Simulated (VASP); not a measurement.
# YZn (Fm-3m) in VASP: single point with LDA

Aim: the single point of YZn with LDA.

All numbers are computed with VASP 6.6.1; they aren't measurements. Logs are shortened: lines on timing, memory, paths and dates and some standing lists are left out, and cuts for length are marked.

### 1 Starting point

The structure is cubic, space group Fm-3m (No. 225). Conventional cell: a = 5.926 Å, b = 5.926 Å, c = 5.926 Å, α = 90.00°, β = 90.00°, γ = 90.00°. Y (site symmetry m-3m) has 6 Zn at 2.96 Å as nearest neighbours. Zn (site symmetry m-3m) has 6 Y at 2.96 Å as nearest neighbours.

The cell comes from a database or a generator and needn't be the stable form of this composition.

### 2 Single point, LDA

Contents of INCAR:

```
ALGO = Normal ; EDIFF = 1E-7
ENCUT = 520 ; ISIF = 2
ISMEAR = 0 ; LASPH = T
LCHARG = F ; LREAL = F
LWAVE = F ; NBANDS = 18
NELM = 80 ; PREC = Accurate
SIGMA = 0.1
```

Contents of KPOINTS:

```
k-points
0
Gamma
  6 6 6
```

Contents of POSCAR:

```
YZn
1.0
   -2.9629870000      0.0000000000      2.9629870000
    0.0000000000      2.9629870000      2.9629870000
   -2.9629870000      2.9629870000      0.0000000000
Y Zn
1 1
Direct
    0.0000000000      0.0000000000      0.0000000000
    0.5000000000      0.5000000000      0.5000000000
```

Potentials or basis: VASP PAW LDA potentials, release 64 (Y_sv, Zn).

Started as:

```sh
> cat potpaw_LDA.64/Y_sv/POTCAR potpaw_LDA.64/Zn/POTCAR > POTCAR
> mpirun -np 1 vasp_std > vasp.out
```

OUTCAR:

```text
EDIFF = 1E-7
   ENCUT = 520
   ISIF = 2
   ISMEAR = 0
   LASPH = T
   LREAL = F
   NELM = 80
   PREC = Accurate

 ion  position               nearest neighbor table
   1  0.000  0.000  0.000-   2 2.96   2 2.96   2 2.96   2 2.96   2 2.96   2 2.96
   2  0.500  0.500  0.500-   1 2.96   1 2.96   1 2.96   1 2.96   1 2.96   1 2.96

  LATTYP: Found a face centered cubic cell.
 ALAT       =     5.9259740000

  Lattice vectors:

 A1 = (  -2.9629870000,   0.0000000000,   2.9629870000)
 A2 = (   0.0000000000,   2.9629870000,   2.9629870000)
 A3 = (  -2.9629870000,   2.9629870000,   0.0000000000)

Analysis of symmetry for initial positions (statically):
=====================================================================
 Subroutine PRICEL returns:
 Original cell was already a primitive cell.

 Routine SETGRP: Setting up the symmetry group for a
 face centered cubic supercell.

 Subroutine GETGRP returns: Found 48 space group operations
 (whereof 48 operations were pure point group operations)
 out of a pool of 48 trial point group operations.

The static configuration has the point symmetry O_h .

Analysis of symmetry for dynamics (positions and initial velocities):
=====================================================================
 Subroutine PRICEL returns:
 Original cell was already a primitive cell.

 Routine SETGRP: Setting up the symmetry group for a
 face centered cubic supercell.

 Subroutine GETGRP returns: Found 48 space group operations
 (whereof 48 operations were pure point group operations)
 out of a pool of 48 trial point group operations.

The dynamic configuration has the point symmetry O_h .

 Subroutine INISYM returns: Found 48 space group operations
 (whereof 48 operations are pure point group operations),
 and found     1 'primitive' translations

----------------------------------------------------------------------------------------

                                     Primitive cell

  volume of cell :      52.0259

  direct lattice vectors                    reciprocal lattice vectors
    -2.962987000  0.000000000  2.962987000    -0.168748631 -0.168748631  0.168748631
     0.000000000  2.962987000  2.962987000     0.168748631  0.168748631  0.168748631
    -2.962987000  2.962987000  0.000000000    -0.168748631  0.168748631 -0.168748631

  length of vectors
     4.190296401  4.190296401  4.190296401     0.292281203  0.292281203  0.292281203

  position of ions in fractional coordinates (direct lattice)
     0.000000000  0.000000000  0.000000000
     0.500000000  0.500000000  0.500000000

  ion indices of the primitive-cell ions
   primitive index   ion index
                 1           1
                 2           2

----------------------------------------------------------------------------------------

 KPOINTS: k-points

Automatic generation of k-mesh.
 Grid dimensions read from file:
 generate k-points for:    6    6    6

 Generating k-lattice:

  Cartesian coordinates                     Fractional coordinates (reciprocal lattice)
    -0.028124772 -0.028124772  0.028124772     0.166666667  0.000000000  0.000000000
     0.028124772  0.028124772  0.028124772     0.000000000  0.166666667  0.000000000
    -0.028124772  0.028124772 -0.028124772     0.000000000  0.000000000  0.166666667

  Length of vectors
     0.048713534  0.048713534  0.048713534

  Shift w.r.t. Gamma in fractional coordinates (k-lattice)
     0.000000000  0.000000000  0.000000000

 Subroutine IBZKPT returns following result:
 ===========================================

 Found     16 irreducible k-points:

 Following reciprocal coordinates:
            Coordinates               Weight
  0.000000  0.000000  0.000000      1.000000
  0.166667  0.000000  0.000000      8.000000
  0.333333  0.000000  0.000000      8.000000
  0.500000  0.000000  0.000000      4.000000
  0.166667  0.166667  0.000000      6.000000
  0.333333  0.166667  0.000000     24.000000
[... 8 lines left out ...]
 -0.333333  0.333333  0.166667     24.000000
 -0.333333  0.500000  0.166667     12.000000
   k-points           NKPTS =     16   k-points in BZ     NKDIM =     16   number of bands    NBANDS=     18
   number of dos      NEDOS =    301   number of ions     NIONS =      2
   total plane-waves  NPLWV =  32768
   dimension x,y,z NGX =    32 NGY =   32 NGZ =   32
   dimension x,y,z NGXF=    64 NGYF=   64 NGZF=   64
   ions per type =               1   1
   NGX,Y,Z   is equivalent  to a cutoff of  12.70, 12.70, 12.70 a.u.
   NGXF,Y,Z  is equivalent  to a cutoff of  25.39, 25.39, 25.39 a.u.
 SYSTEM =  unknown system
   PREC   = accura    normal or accurate (medium, high low for compatibility)
   ISTART =      0    job   : 0-new  1-cont  2-samecut
   ICHARG =      2    charge: 1-file 2-atom 10-const
   ISPIN  =      1    spin polarized calculation?
   LNONCOLLINEAR =      F non collinear calculations
   LSORBIT =      F    spin-orbit coupling
   LASPH  =      T    aspherical Exc in radial PAW
   ENCUT  =  520.0 eV  38.22 Ry    6.18 a.u.   7.79  7.79  7.79*2*pi/ulx,y,z
   NELM   =     80;   NELMIN=  2; NELMDL= -5     # of ELM steps
   EDIFF  = 0.1E-06   stopping-criterion for ELM
   LREAL  =      F    real-space projection
   EDIFFG = 0.1E-05   stopping-criterion for IOM
   NSW    =      0    number of steps for IOM
   IBRION =     -1    ionic relax: 0-MD 1-quasi-New 2-CG
   NFREE  =      0    steps in history (QN), initial steepest desc. (CG)
   ISIF   =      2    stress and relaxation
   ISYM   =      2    0-nonsym 1-usesym 2-fastsym
   POTIM  = 0.5000    time-step for ionic-motion
   TEBEG  =    0.0;   TEEND  =   0.0 temperature during run
   PSTRESS=    0.0 pullay stress
   NELECT =      23.0000    total number of electrons
   NUPDOWN=      -1.0000    fix difference up-down
   EMIN   =  10.00;   EMAX   =-10.00  energy-range for DOS
   EFERMI =   0.00;   METHOD = LEGACY
   ISMEAR =     0;   SIGMA  =   0.10  broadening in eV -4-tet -1-fermi 0-gaus
   EFERMI_NEDOS =   21; number of points for ismear=-14 and -15
   IALGO  =     38    algorithm
   IMIX   =      4    mixing-type and parameters
     AMIX     =   0.40;   BMIX     =  1.00
     AMIX_MAG =   1.60;   BMIX_MAG =  1.00
  volume/ion in A,a.u.               =      26.01       175.54
  Fermi-wavevector in a.u.,A,eV,Ry     =   1.247128  2.356730 21.161526  1.555328
  Thomas-Fermi vector in A             =   2.381274
   LORBIT       =      0    0 simple, 1 ext, 2 COOP (PROOUT), +10 PAW based schemes
   GGA     = CA    functional components
   LHFCALC =     F    Hartree Fock is set to
   AEXX    =    0.0000 exact exchange contribution
   IVDW    =     0    specifies the selected vdW correction
   LEPSILON=     F    determine dielectric tensor
   LRPA    =     F    only Hartree local field effects (RPA)
 non-spin polarized calculation
 Gauss-broadening in eV      SIGMA  =   0.10
  energy-cutoff  :      520.00
  volume of cell :       52.03
 maximum number of plane-waves:      1420
   NGX = 15   NGY = 15   NGZ = 15

 number of electron      22.9999986 magnetization

 Free energy of the ion-electron system (eV)
  ---------------------------------------------------
  ext. energy  EPLUGINS =         0.00000000
  ---------------------------------------------------
  free energy    TOTEN  =        -8.85352284 eV

  energy without entropy =       -8.83901094  energy(sigma->0) =       -8.84626689

 E-fermi :   2.0943     XC(G=0):  -9.9931

 val. band max:        2.0674898765   @ k =  -0.3333   0.1667   0.0000
 cond. band min:       2.1308056822   @ k =  -0.1667   0.1667   0.0000
 fundamental gap:      0.0633158057
 Fermi energy:         2.0943464036

 k-point     1 :       0.0000    0.0000    0.0000
  band No.  band energies     occupation
      1     -40.5284      2.00000
      2     -20.5704      2.00000
      3     -20.5704      2.00000
      4     -20.5704      2.00000
      5      -5.1887      2.00000
      6      -5.1887      2.00000
[... 10 lines left out ...]
     17       7.0318      0.00000
     18       7.0318      0.00000

 k-point     2 :       0.1667    0.0000    0.0000
  band No.  band energies     occupation
      1     -40.5262      2.00000
      2     -20.6051      2.00000
      3     -20.5757      2.00000
      4     -20.5757      2.00000
      5      -5.1618      2.00000
      6      -5.1618      2.00000
[... 10 lines left out ...]
     17       8.4053      0.00000
     18       8.4053      0.00000

 k-point     3 :       0.3333    0.0000    0.0000
  band No.  band energies     occupation
      1     -40.5219      2.00000
      2     -20.6733      2.00000
      3     -20.5863      2.00000
      4     -20.5863      2.00000
      5      -5.1084      2.00000
      6      -5.1084      2.00000
[... 10 lines left out ...]
     17       9.1128      0.00000
     18      10.3874      0.00000

 k-point     4 :       0.5000    0.0000    0.0000
  band No.  band energies     occupation
      1     -40.5197      2.00000
      2     -20.7068      2.00000
      3     -20.5915      2.00000
      4     -20.5915      2.00000
      5      -5.0829      2.00000
      6      -5.0829      2.00000
[... 207 lines left out ...]
      4     -20.6022      2.00000
      5      -5.1430      2.00000
      6      -5.0994      2.00000
[... 10 lines left out ...]
     17       7.0940      0.00000
     18       8.9512      0.00000

 k-point    15 :      -0.3333    0.3333    0.1667
  band No.  band energies     occupation
      1     -40.5177      2.00000
      2     -20.6737      2.00000
      3     -20.6392      2.00000
      4     -20.6101      2.00000
      5      -5.1392      2.00000
      6      -5.0892      2.00000
[... 10 lines left out ...]
     17       7.6211      0.00000
     18       8.2496      0.00000

 k-point    16 :      -0.3333    0.5000    0.1667
  band No.  band energies     occupation
      1     -40.5171      2.00000
      2     -20.6729      2.00000
      3     -20.6369      2.00000
      4     -20.6227      2.00000
      5      -5.1584      2.00000
      6      -5.1109      2.00000
[... 10 lines left out ...]
     17       6.1403      0.00000
     18       7.6857      0.00000

------------------------ aborting loop because EDIFF is reached ----------------------------------------

  FORCE on cell =-STRESS in cart. coord.  units (eV):
  Direction    XX          YY          ZZ          XY          YZ          ZX
  --------------------------------------------------------------------------------------
  -------------------------------------------------------------------------------------
  Total       -1.4631472     -1.4631472     -1.4631472      0.0000000     -0.0000000      0.0000000
  in kB      -45.0587752    -45.0587752    -45.0587752      0.0000000     -0.0000000      0.0000000
  external PRESSURE =     -45.0587752 kB  Pullay stress =       0.0000000 kB

 VOLUME and BASIS-vectors are now :
 -----------------------------------------------------------------------------
  energy-cutoff  :      520.00
  volume of cell :       52.03
      direct lattice vectors                 reciprocal lattice vectors
    -2.962987000  0.000000000  2.962987000    -0.168748631 -0.168748631  0.168748631
     0.000000000  2.962987000  2.962987000     0.168748631  0.168748631  0.168748631
    -2.962987000  2.962987000  0.000000000    -0.168748631  0.168748631 -0.168748631

 POSITION                                       TOTAL-FORCE (eV/Angst)
 -----------------------------------------------------------------------------------
      0.00000      0.00000      0.00000         0.000000     -0.000000     -0.000000
     -2.96299      2.96299      2.96299        -0.000000      0.000000      0.000000
 -----------------------------------------------------------------------------------
    total drift:                                0.000000      0.000000      0.000000

  FREE ENERGIE OF THE ION-ELECTRON SYSTEM (eV)
  ---------------------------------------------------
  free  energy   TOTEN  =        -8.8535228409 eV

  energy  without entropy=       -8.8390109445  energy(sigma->0) =       -8.84626689
```

Wall time 9 s (1 thread of Intel Xeon Platinum 8488C (Sapphire Rapids), shared host); peak memory 0.17 GiB.

What came out:

```yaml
Free_energy: -8.8535 eV
Pressure: -4.5 GPa
Band_gap_on_the_k_mesh: none (metal or under the smearing width)
```
